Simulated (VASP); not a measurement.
A run of VASP 6.6.1:

The input INCAR:

```
ADDGRID = False
ALGO = Normal
EDIFF = 1E-8
ENCUT = 900
GGA = PE
ISIF = 2
ISMEAR = 1
LASPH = True
LCHARG = False
LREAL = False
LWAVE = False
NELM = 100
PREC = Accurate
SIGMA = 0.1
```

KPOINTS

```
k-points
0
Gamma
  14 14 14
```

Contents of POSCAR:

```
ZrIn3
1.0
   -2.1315156524      2.1315156524      4.9351089077
    2.1315156524     -2.1315156524      4.9351089077
    2.1315156524      2.1315156524     -4.9351089077
In Zr
3 1
Direct
    0.5000000000      0.5000000000      0.0000000000
    0.7500000000      0.2500000000      0.5000000000
    0.2500000000      0.7500000000      0.5000000000
    0.0000000000      0.0000000000      0.0000000000
```

Potentials or basis: VASP PAW PBE potentials, release 64 (In, Zr_sv).

Run with:

```sh
$ cat potpaw_PBE.64/In/POTCAR potpaw_PBE.64/Zr_sv/POTCAR > POTCAR
$ mpirun -np 1 vasp_std > vasp.out
```

Hardware: 1 thread of Intel(R) Xeon(R) 6975P-C (Granite Rapids), on a shared host.

**Question.** Estimate the wall time of this run.

**Answer.** It took 13 min on 1 thread of Intel(R) Xeon(R) 6975P-C (Granite Rapids), with other jobs on the host, peak memory 1.1 GiB. Counts: scf iterations 17, k points 244.
